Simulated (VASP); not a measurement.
# LiScTl2Cl6 (Fm-3m) in VASP: a series of runs

The runs below take LiScTl2Cl6 through single point, with r2SCAN.

Program: VASP 6.6.1. These are calculated values, not measurements. Logs are shortened: lines on timing, memory, paths and dates and some standing lists are left out, and cuts for length are marked.

## 1. The cell of the first run

It takes space group Fm-3m (No. 225, cubic). The conventional cell has a = 10.150 Å, b = 10.150 Å, c = 10.150 Å, α = 90.00°, β = 90.00°, γ = 90.00°. Li (site symmetry m-3m) has 6 Cl at 2.58 Å within 3.4 Å. Sc (site symmetry m-3m) has 6 Cl at 2.49 Å within 3.3 Å. Tl (site symmetry -43m) has 12 Cl at 3.59 Å and 4 Li at 4.40 Å and 4 Sc at 4.40 Å within 4.7 Å. Within 3.3 Å of Cl (site symmetry 4mm) lie 1 Sc at 2.49 Å and 1 Li at 2.58 Å.

## 2. Single point, r2SCAN

Contents of POSCAR:

```
LiScTl2Cl6
1.0
    0.0000000000      5.0750760000      5.0750760000
    5.0750760000      0.0000000000      5.0750760000
    5.0750760000      5.0750760000      0.0000000000
Li Sc Tl Cl
1 1 2 6
Direct
    0.5000000000      0.5000000000      0.5000000000
    0.0000000000      0.0000000000      0.0000000000
    0.2500000000      0.2500000000      0.2500000000
    0.7500000000      0.7500000000      0.7500000000
    0.7541960000      0.2458040000      0.2458040000
    0.2458040000      0.7541960000      0.7541960000
    0.2458040000      0.7541960000      0.2458040000
    0.7541960000      0.2458040000      0.7541960000
    0.2458040000      0.2458040000      0.7541960000
    0.7541960000      0.7541960000      0.2458040000
```

Contents of INCAR.step1:

```
  PREC = Accurate
  ENCUT = 520
  ISMEAR = 0
  SIGMA = 0.05
  LREAL = F
  LASPH = T
  NELM = 80
  NBANDS = 52
  GGA = PE
  ALGO = Normal
  EDIFF = 1E-4
  LWAVE = T
  LCHARG = F
```

Contents of INCAR.step2:

```
  PREC = Accurate
  ENCUT = 520
  EDIFF = 1E-6
  ISMEAR = 0
  SIGMA = 0.05
  LREAL = F
  LASPH = T
  NELM = 80
  ALGO = Normal
  ISIF = 2
  LWAVE = F
  LCHARG = F
  METAGGA = R2SCAN
  LMIXTAU = T
  NBANDS = 52
  ISTART = 1
```

Contents of KPOINTS:

```
regular mesh
0
Gamma
  4 4 4
```

Potentials or basis: VASP PAW PBE potentials, release 64 (Li_sv, Sc_sv, Tl_d, Cl).

Command:

```
$ cat potpaw_PBE.64/Li_sv/POTCAR potpaw_PBE.64/Sc_sv/POTCAR potpaw_PBE.64/Tl_d/POTCAR potpaw_PBE.64/Cl/POTCAR > POTCAR
$ cp INCAR.step1 INCAR
$ mpirun -np 1 vasp_std > vasp.out
$ cp INCAR.step2 INCAR
$ mpirun -np 1 vasp_std > vasp.out
```

OUTCAR:

```text
PREC = Accurate
   ENCUT = 520
   EDIFF = 1E-6
   ISMEAR = 0
   LREAL = F
   LASPH = T
   NELM = 80
   ISIF = 2
   METAGGA = R2SCAN
   ISTART = 1

 ion  position               nearest neighbor table
   1  0.500  0.500  0.500-   5 2.58   6 2.58   7 2.58   8 2.58   9 2.58  10 2.58
   2  0.000  0.000  0.000-   5 2.49   6 2.49   7 2.49   8 2.49   9 2.49  10 2.49
   3  0.250  0.250  0.250-
   4  0.750  0.750  0.750-
   5  0.754  0.246  0.246-   2 2.49   1 2.58
   6  0.246  0.754  0.754-   2 2.49   1 2.58
   7  0.246  0.754  0.246-   2 2.49   1 2.58
   8  0.754  0.246  0.754-   2 2.49   1 2.58
   9  0.246  0.246  0.754-   2 2.49   1 2.58
  10  0.754  0.754  0.246-   2 2.49   1 2.58

  LATTYP: Found a face centered cubic cell.
 ALAT       =    10.1501520000

  Lattice vectors:

 A1 = (   0.0000000000,   5.0750760000,   5.0750760000)
 A2 = (   5.0750760000,   0.0000000000,   5.0750760000)
 A3 = (   5.0750760000,   5.0750760000,   0.0000000000)

Analysis of symmetry for initial positions (statically):
=====================================================================
 Subroutine PRICEL returns:
 Original cell was already a primitive cell.

 Routine SETGRP: Setting up the symmetry group for a
 face centered cubic supercell.

 Subroutine GETGRP returns: Found 48 space group operations
 (whereof 48 operations were pure point group operations)
 out of a pool of 48 trial point group operations.

The static configuration has the point symmetry O_h .

Analysis of symmetry for dynamics (positions and initial velocities):
=====================================================================
 Subroutine PRICEL returns:
 Original cell was already a primitive cell.

 Routine SETGRP: Setting up the symmetry group for a
 face centered cubic supercell.

 Subroutine GETGRP returns: Found 48 space group operations
 (whereof 48 operations were pure point group operations)
 out of a pool of 48 trial point group operations.

The dynamic configuration has the point symmetry O_h .

 Subroutine INISYM returns: Found 48 space group operations
 (whereof 48 operations are pure point group operations),
 and found     1 'primitive' translations

----------------------------------------------------------------------------------------

                                     Primitive cell

[... 88 lines left out ...]
   NELM   =     80;   NELMIN=  2; NELMDL=  0     # of ELM steps
   EDIFF  = 0.1E-05   stopping-criterion for ELM
   LREAL  =      F    real-space projection
[... 7 lines left out ...]
   TEBEG  =    0.0;   TEEND  =   0.0 temperature during run
   PSTRESS=    0.0 pullay stress
   NELECT =      82.0000    total number of electrons
   NUPDOWN=      -1.0000    fix difference up-down
   EMIN   =  10.00;   EMAX   =-10.00  energy-range for DOS
   EFERMI =   0.00;   METHOD = LEGACY
   ISMEAR =     0;   SIGMA  =   0.05  broadening in eV -4-tet -1-fermi 0-gaus
   EFERMI_NEDOS =   21; number of points for ismear=-14 and -15
   IALGO  =     38    algorithm
   IMIX   =      4    mixing-type and parameters
     AMIX     =   0.40;   BMIX     =  1.00
     AMIX_MAG =   1.60;   BMIX_MAG =  1.00
  volume/ion in A,a.u.               =      26.14       176.42
  Fermi-wavevector in a.u.,A,eV,Ry     =   1.112313  2.101966 16.833666  1.237240
  Thomas-Fermi vector in A             =   2.248886
   LORBIT       =      0    0 simple, 1 ext, 2 COOP (PROOUT), +10 PAW based schemes
   METAGGA = R2SCAN    functional components
   LHFCALC =     F    Hartree Fock is set to
   AEXX    =    0.0000 exact exchange contribution
   IVDW    =     0    specifies the selected vdW correction
   LEPSILON=     F    determine dielectric tensor
   LRPA    =     F    only Hartree local field effects (RPA)
 non-spin polarized calculation
 Gauss-broadening in eV      SIGMA  =   0.05
  energy-cutoff  :      520.00
  volume of cell :      261.43
 maximum number of plane-waves:      7119
 NGX is ok and might be reduce to    54
   NGX = 27   NGY = 27   NGZ = 27

 number of electron      82.0000022 magnetization

 Free energy of the ion-electron system (eV)
  ---------------------------------------------------
  ext. energy  EPLUGINS =         0.00000000
  ---------------------------------------------------
  free energy    TOTEN  =      -175.26798102 eV

  energy without entropy =     -175.26798102  energy(sigma->0) =     -175.26798102

 E-fermi :   0.6846     XC(G=0):  -9.0443

 val. band max:        0.3170483271   @ k =   0.5000   0.5000   0.0000
 cond. band min:       4.5225086786   @ k =   0.0000   0.0000   0.0000
 fundamental gap:      4.2054603516
 Fermi energy:         0.6845923625

 k-point     1 :       0.0000    0.0000    0.0000
  band No.  band energies     occupation
      1     -49.9823      2.00000
      2     -45.0400      2.00000
      3     -27.6141      2.00000
      4     -27.6141      2.00000
      5     -27.6141      2.00000
      6     -13.6983      2.00000
[... 429 lines left out ...]
     51       6.3882      0.00000
     52       6.3882      0.00000

------------------------ aborting loop because EDIFF is reached ----------------------------------------

  FORCE on cell =-STRESS in cart. coord.  units (eV):
  Direction    XX          YY          ZZ          XY          YZ          ZX
  --------------------------------------------------------------------------------------
  -------------------------------------------------------------------------------------
  Total       -1.8703574     -1.8703574     -1.8703574     -0.0000000      0.0000000      0.0000000
  in kB      -11.4624524    -11.4624524    -11.4624524     -0.0000000      0.0000000      0.0000000
  external PRESSURE =     -11.4624524 kB  Pullay stress =       0.0000000 kB

 VOLUME and BASIS-vectors are now :
 -----------------------------------------------------------------------------
  energy-cutoff  :      520.00
  volume of cell :      261.43
      direct lattice vectors                 reciprocal lattice vectors
     0.000000000  5.075076000  5.075076000    -0.098520692  0.098520692  0.098520692
     5.075076000  0.000000000  5.075076000     0.098520692 -0.098520692  0.098520692
     5.075076000  5.075076000  0.000000000     0.098520692  0.098520692 -0.098520692

 POSITION                                       TOTAL-FORCE (eV/Angst)
 -----------------------------------------------------------------------------------
      5.07508      5.07508      5.07508         0.000000      0.000000     -0.000000
      0.00000      0.00000      0.00000         0.000000      0.000000     -0.000000
      2.53754      2.53754      2.53754         0.000000      0.000000      0.000000
      7.61261      7.61261      7.61261         0.000000      0.000000     -0.000000
      2.49495      5.07508      5.07508         0.002036      0.000000      0.000000
      7.65520      5.07508      5.07508        -0.002036      0.000000      0.000000
      5.07508      2.49495      5.07508         0.000000      0.002036      0.000000
      5.07508      7.65520      5.07508         0.000000     -0.002036      0.000000
      5.07508      5.07508      2.49495         0.000000      0.000000      0.002036
      5.07508      5.07508      7.65520         0.000000      0.000000     -0.002036
 -----------------------------------------------------------------------------------
    total drift:                               -0.000000     -0.000000      0.000000

  FREE ENERGIE OF THE ION-ELECTRON SYSTEM (eV)
  ---------------------------------------------------
  free  energy   TOTEN  =      -175.2679810205 eV

  energy  without entropy=     -175.2679810205  energy(sigma->0) =     -175.26798102
```

OUTCAR.step1:

```text
PREC = Accurate
   ENCUT = 520
   ISMEAR = 0
   LREAL = F
[... 674 lines left out ...]
      5.07508      2.49495      5.07508        -0.000000      0.011506      0.000000
      5.07508      7.65520      5.07508        -0.000000     -0.011506      0.000000
      5.07508      5.07508      2.49495        -0.000000      0.000000      0.011506
      5.07508      5.07508      7.65520        -0.000000      0.000000     -0.011506
 -----------------------------------------------------------------------------------
    total drift:                               -0.000000     -0.000000      0.000000

  FREE ENERGIE OF THE ION-ELECTRON SYSTEM (eV)
  ---------------------------------------------------
  free  energy   TOTEN  =       -40.0033179503 eV

  energy  without entropy=      -40.0033179503  energy(sigma->0) =      -40.00331795
```

Run time: 15 min. Hardware: 1 thread of Oxide Virtual Turin-like, shared host; peak memory 0.47 GiB.

Results:

```
Free energy            : -175.2680 eV
Band gap on the k mesh : 4.21 eV (least direct gap 4.21 eV)
```

Forces on the atoms (eV/Å):
```
Li   0.000  0.000  0.000
Sc   0.000  0.000  0.000
Tl   0.000  0.000  0.000
Tl   0.000  0.000  0.000
Cl   0.002  0.000  0.000
Cl  -0.002  0.000  0.000
Cl   0.000  0.002  0.000
Cl   0.000 -0.002  0.000
Cl   0.000  0.000  0.002
Cl   0.000  0.000 -0.002
```

Levels at points of the mesh, in eV from the valence-band top:
| k point | band 38 | band 39 | band 40 | band 41 | band 42 | band 43 | band 44 | band 45 |
| --- | --- | --- | --- | --- | --- | --- | --- | --- |
| (0.00, 0.00, 0.00) | -0.46 | -0.01 | -0.01 | -0.01 | 4.21 | 4.21 | 4.21 | 6.02 |
| (0.50, 0.00, 0.00) | -0.42 | -0.38 | -0.38 | -0.32 | 4.23 | 4.40 | 4.40 | 5.18 |
| (0.50, 0.50, 0.00) | -0.49 | -0.49 | -0.17 | 0.00 | 4.30 | 4.58 | 4.58 | 4.69 |

Caveat: the cutoff is under 1.25 times the usual one of these potentials, so pressure, stress and relaxed cells hold a basis-set (Pulay) error; the PAW data sets were made with another functional, which shifts forces and pressure a little; spin-orbit coupling is left out, which moves the levels of the heavy elements. A k mesh can miss the band edges.

[end of part 1 of 2]
